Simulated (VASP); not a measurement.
# A single sheet of SnSe2: relaxation and electronic structure

Wanted: how a single sheet of SnSe2 relaxes, and what it costs to take an electron out.

Main program and level: VASP 6.6.1; LDA; plane waves and PAW (Se, Sn).

### Step 1. The starting structure

The cell holds 3 atoms: 2 Se and 1 Sn. Cell: a = 3.811 Å, b = 3.811 Å, c = 18.056 Å, α = 90.0°, β = 90.0°, γ = 120.0°. It derives from SnSe2. 1 sheet cut from a layered arrangement of the crystal. Vacuum lies along c.

Coordinates:

```
Se Sn
1.0
     3.81100    0.00000    0.00000
    -1.90550    3.30042    0.00000
     0.00000    0.00000   18.05573
Se Sn
2 1
Direct
  0.33333 0.66667 0.58462
  0.66667 0.33333 0.41538
  0.00000 0.00000 0.50000
```

### Step 2. Relaxing the slab

All atoms relax at the fixed cell.

File INCAR:

```
SYSTEM = SnSe2
PREC = Normal
ENCUT = 300
EDIFF = 1E-05
NELM = 120
ISMEAR = 0
SIGMA = 0.05
LREAL = .FALSE.
ALGO = Fast
GGA = CA
NBANDS = 14
LORBIT = 11
LWAVE = .FALSE.
LCHARG = .FALSE.
KPAR = 2
IBRION = 2
NSW = 40
ISIF = 2
EDIFFG = -0.03
POTIM = 0.4
MAXMIX = 40
IDIPOL = 3
LDIPOL = .TRUE.
DIPOL = 0.5 0.5 0.5
```

File POSCAR:

```
SnSe2
1.0
    3.8110000000      0.0000000000      0.0000000000
   -1.9055000000      3.3004228140      0.0000000000
    0.0000000000      0.0000000000     18.0557280000
Se Sn
2 1
Direct
    0.3333333330      0.6666666670      0.5846193520
    0.6666666670      0.3333333330      0.4153806480
    0.0000000000      0.0000000000      0.5000000000
```

File KPOINTS:

```
Automatic mesh
0
Gamma
9 9 1
0 0 0
```

The projector-augmented-wave data sets are Se and Sn (LDA family, release 64).

Launch:

```sh
$ mpirun -np 2 vasp_std
```

The program printed:

```text
[banner, memory and clock lines left out]
running    2 mpi-ranks, on    1 nodes
 distrk:  each k-point on    1 cores,    2 groups
 distr:  one band on    1 cores,    1 groups

 POSCAR found type information on POSCAR SeSn
 POSCAR found :  2 types and       3 ions
 LDA part: xc-table for (Slater(with rela. corr.)+CA(PZ))
 , standard interpolation
 POSCAR, INCAR and KPOINTS ok, starting setup
 FFT: planning ... GRIDC
 FFT: planning ... GRID_SOFT
 FFT: planning ... GRID
 WAVECAR not read
 entering main loop
       N       E                     dE             d eps       ncg     rms          rms(c)
DAV:   1     0.875926818799E+02    0.87593E+02   -0.38298E+03   336   0.530E+02
DAV:   2    -0.477106145374E+01   -0.92364E+02   -0.87023E+02   584   0.127E+02
DAV:   3    -0.138460781878E+02   -0.90750E+01   -0.89550E+01   432   0.479E+01
DAV:   4    -0.140358405948E+02   -0.18976E+00   -0.18949E+00   414   0.831E+00
DAV:   5    -0.140391387235E+02   -0.32981E-02   -0.32964E-02   444   0.107E+00    0.538E+00
RMM:   6    -0.137292067091E+02    0.30993E+00   -0.29033E-01   336   0.235E+00    0.327E+00
RMM:   7    -0.136644355178E+02    0.64771E-01   -0.24471E-01   336   0.223E+00    0.648E-01
RMM:   8    -0.136541506879E+02    0.10285E-01   -0.26950E-02   336   0.919E-01    0.125E-01
RMM:   9    -0.136542742655E+02   -0.12358E-03   -0.21183E-03   338   0.335E-01    0.696E-02
RMM:  10    -0.136543816326E+02   -0.10737E-03   -0.31697E-04   338   0.128E-01    0.239E-02
RMM:  11    -0.136544324824E+02   -0.50850E-04   -0.10568E-04   335   0.680E-02    0.112E-02
RMM:  12    -0.136544528958E+02   -0.20413E-04   -0.31755E-05   280   0.329E-02    0.770E-03
RMM:  13    -0.136544949904E+02   -0.42095E-04   -0.18973E-05   256   0.208E-02    0.827E-03
RMM:  14    -0.136545121050E+02   -0.17115E-04   -0.47863E-06   240   0.103E-02    0.527E-03
RMM:  15    -0.136545213356E+02   -0.92306E-05   -0.23932E-06   188   0.641E-03
   1 F= -.13654521E+02 E0= -.13654521E+02  d E =-.136545E+02
 curvature:   0.00 expect dE= 0.000E+00 dE for cont linesearch  0.000E+00
 trial: gam= 0.00000 g(F)=  0.119E-01 g(S)=  0.000E+00 ort = 0.000E+00 (trialstep = 0.100E+01)
 search vector abs. value=  0.119E-01
 bond charge predicted
       N       E                     dE             d eps       ncg     rms          rms(c)
DAV:   1    -0.136626598556E+02   -0.81478E-02   -0.37207E-01   360   0.332E+00    0.214E-01
RMM:   2    -0.136640242043E+02   -0.13643E-02   -0.17109E-02   336   0.741E-01    0.110E-01
RMM:   3    -0.136640967236E+02   -0.72519E-04   -0.18349E-03   336   0.280E-01    0.812E-02
RMM:   4    -0.136641185976E+02   -0.21874E-04   -0.35008E-04   336   0.127E-01    0.588E-02
RMM:   5    -0.136640911962E+02    0.27401E-04   -0.18807E-04   336   0.735E-02    0.193E-02
RMM:   6    -0.136640891405E+02    0.20557E-05   -0.21441E-05   252   0.322E-02
   2 F= -.13664089E+02 E0= -.13664089E+02  d E =-.956780E-02
[...]
3 F= -.13669481E+02 E0= -.13669481E+02  d E =-.149594E-01
 curvature:  -1.21 expect dE=-0.131E-03 dE for cont linesearch -0.131E-03
 ZBRENT: extrapolating
 opt :   2.5058  next Energy=   -13.669618 (dE=-0.151E-01)
 bond charge predicted
       N       E                     dE             d eps       ncg     rms          rms(c)
DAV:   1    -0.136695666998E+02   -0.92171E-04   -0.21618E-02   456   0.802E-01    0.469E-02
RMM:   2    -0.136696474684E+02   -0.80769E-04   -0.96934E-04   335   0.181E-01    0.385E-03
RMM:   3    -0.136696611282E+02   -0.13660E-04   -0.10016E-04   312   0.696E-02    0.456E-03
RMM:   4    -0.136696633751E+02   -0.22470E-05   -0.20486E-05   238   0.318E-02
   4 F= -.13669663E+02 E0= -.13669663E+02  d E =-.151420E-01
 curvature:  -1.26 expect dE=-0.896E-06 dE for cont linesearch -0.896E-06
 trial: gam=-0.00766 g(F)=  0.709E-06 g(S)=  0.000E+00 ort = 0.919E-04 (trialstep = 0.130E+01)
 search vector abs. value=  0.142E-09
 reached required accuracy - stopping structural energy minimisation
```

Elapsed: 4.8 s, on 2 MPI ranks of Intel Xeon 6975P-C (Granite Rapids), shared host; peak memory 0.28 GiB.

The logs omit lines about the potential files and the build; timing stands in the text.

From OUTCAR (step 2):

```text
ion  position               nearest neighbor table
   1  0.333  0.667  0.585-   3 2.68   3 2.68   3 2.68
   2  0.667  0.333  0.415-   3 2.68   3 2.68   3 2.68
   3  0.000  0.000  0.500-   1 2.68   2 2.68   2 2.68   1 2.68   2 2.68   1 2.68

  LATTYP: Found a hexagonal cell.
 ALAT       =     3.8110000000
 C/A-ratio  =     4.7377927053

 Subroutine GETGRP returns: Found 12 space group operations
 (whereof 12 operations were pure point group operations)

The static configuration has the point symmetry D_3d.

 Found     12 irreducible k-points:

   k-points           NKPTS =     12   k-points in BZ     NKDIM =     12   number of bands    NBANDS=     14

   dimension x,y,z NGX =    16 NGY =   16 NGZ =   80
   dimension x,y,z NGXF=    32 NGYF=   32 NGZF=  160

   ENCUT  =  300.0 eV  22.05 Ry    4.70 a.u.   5.38  5.38 25.50*2*pi/ulx,y,z

   NELECT =      16.0000    total number of electrons

 k-points in reciprocal lattice and weights: Automatic mesh
   0.00000000  0.00000000  0.00000000       0.012
   0.11111111 -0.00000000  0.00000000       0.074
   0.22222222 -0.00000000  0.00000000       0.074
   0.33333333 -0.00000000  0.00000000       0.074
   0.44444444 -0.00000000  0.00000000       0.074
   0.11111111  0.11111111  0.00000000       0.074
   0.22222222  0.11111111  0.00000000       0.148
   0.33333333  0.11111111  0.00000000       0.148
   0.44444444  0.11111111  0.00000000       0.074
   0.22222222  0.22222222  0.00000000       0.074
   0.33333333  0.22222222  0.00000000       0.148
   0.33333333  0.33333333  0.00000000       0.025

 dipolmoment           0.000000      0.000000     -0.000000 electrons x Angstroem

 average (electrostatic) potential at core
       1 -66.5556       2 -66.5556       3 -52.2977

 E-fermi :  -2.8256

 k-point     1 :       0.0000    0.0000    0.0000
  band No.  band energies     occupation
    ...
      4      -4.1867      2.00000
      5      -3.5917      2.00000
      6      -3.5917      2.00000
      7      -3.1643      2.00000
      8      -3.1642      2.00000
      9      -1.5197      0.00000
     10      -0.1245      0.00000
     11       1.4825      0.00000
     12       1.4825      0.00000
     13       2.6703      0.00000
    ...

 k-point     2 :       0.1111   -0.0000    0.0000
  band No.  band energies     occupation
    ...
      4      -4.6249      2.00000
      5      -4.1227      2.00000
      6      -3.9804      2.00000
      7      -3.8004      2.00000
      8      -3.0746      2.00000
      9      -0.9188      0.00000
     10       0.5274      0.00000
     11       1.3626      0.00000
     12       1.7781      0.00000
     13       2.8998      0.00000
    ...

 k-point     3 :       0.2222   -0.0000    0.0000
  band No.  band energies     occupation
    ...
      4      -6.0145      2.00000
      5      -4.8300      2.00000
      6      -4.5914      2.00000
      7      -3.9408      2.00000
      8      -3.1358      2.00000
      9      -1.0490      0.00000
     10       0.8808      0.00000
     11       2.3165      0.00000
     12       2.3516      0.00000
     13       3.0568      0.00000
    ...

  Total       -0.6768162     -0.6768162      0.0132467      0.0000000     -0.0000000      0.0000000
  in kB       -4.7748286     -4.7748286      0.0934532      0.0000000     -0.0000000      0.0000000
  external PRESSURE =      -3.1520680 kB  Pullay stress =       0.0000000 kB

  energy-cutoff  :      300.00
  volume of cell :      227.10
      direct lattice vectors                 reciprocal lattice vectors
     3.811000000  0.000000000  0.000000000     0.262398321  0.151495741  0.000000000
    -1.905500000  3.300422814  0.000000000     0.000000000  0.302991482  0.000000000
     0.000000000  0.000000000 18.055728000     0.000000000  0.000000000  0.055384086

 POSITION                                       TOTAL-FORCE (eV/Angst)
 -----------------------------------------------------------------------------------
     -0.00000      2.20028     10.59372         0.000000     -0.000000      0.003031
      1.90550      1.10014      7.46201        -0.000000      0.000000     -0.003031
      0.00000      0.00000      9.02786        -0.000000      0.000000      0.000000
 -----------------------------------------------------------------------------------
    total drift:                                0.000000      0.000000     -0.000000

  FREE ENERGIE OF THE ION-ELECTRON SYSTEM (eV)
  ---------------------------------------------------
  free  energy   TOTEN  =       -13.6696633751 eV

  energy  without entropy=      -13.6696633751  energy(sigma->0) =      -13.66966338

 reached required accuracy - stopping structural energy minimisation

 vacuum level on the upper side and lower side of the slab         2.999         2.999

 total charge
# of ion       s       p       d       tot
------------------------------------------
    1        1.488   2.311   0.026   3.824
    2        1.488   2.311   0.026   3.824
    3        1.283   1.560   0.325   3.168
--------------------------------------------------
tot          4.258   6.182   0.377  10.817

[... 3 further parts left out ...]
```

The gap is read on the k-mesh alone, so it is an upper bound where the band edges lie off the mesh. The data set Sn keeps the semicore shell frozen, which is cheaper and a little less accurate. The run keeps the 12 symmetry operations of its start, so it cannot find a distortion of lower symmetry.

The steps of the relaxation:

| step | energy less that of the first step (eV) | largest force (eV/Å) |
| --- | --- | --- |
| 1 | 0.0000 | 0.3929 |
| 2 | -0.0096 | 0.2342 |
| 3 | -0.0150 | 0.0375 |
| 4 | -0.0151 | 0.0030 |

The atoms that moved most (Å):

| atom | dx | dy | dz | length |
| --- | --- | --- | --- | --- |
| Se1 | 0.000 | 0.000 | 0.038 | 0.038 |
| Se2 | 0.000 | 0.000 | -0.038 | 0.038 |

Final coordinates:

```xyz
3
Lattice="3.8110 0.0000 0.0000 -1.9055 3.3004 0.0000 0.0000 0.0000 18.0557" Properties=species:S:1:pos:R:3
Se    0.0000    2.2003   10.5937
Se    1.9055    1.1001    7.4620
Sn    0.0000    0.0000    9.0279
```

This step gave:

- electronic cycles: 30
- electrons: 16
- free energy (TOTEN): -13.67 eV
- Fermi energy: -2.826 eV
- metallic: no
- dipole moment: 0, 0, 0 e·Å
- gap on the k-mesh: 0.8062 eV
- least direct gap on the k-mesh: 1.128 eV

The run ended after 4 ionic steps, 0.015 eV below its first step, once the forces on the free atoms met EDIFFG = -0.03.

(Continued in part 2 of 2.)

[Lines on the potential files, build, host, timing and source positions are cut from VASP's logs without a mark.]

[Logs are printed without paths, hosts, clocks, repeated set-up lines and the standing remarks that a program may print on its own settings, such as how far it seeks lower states.]

[Hosts, paths, dates, database ids (printed as entryN), source tags and the programs' standing remarks are cut or masked in the printed files.]

[Runs that stopped without an error message from VASP are left out.]

[In band tables of VASP the shares of atoms and orbitals are scaled to a sum of 1 inside the atoms' spheres.]
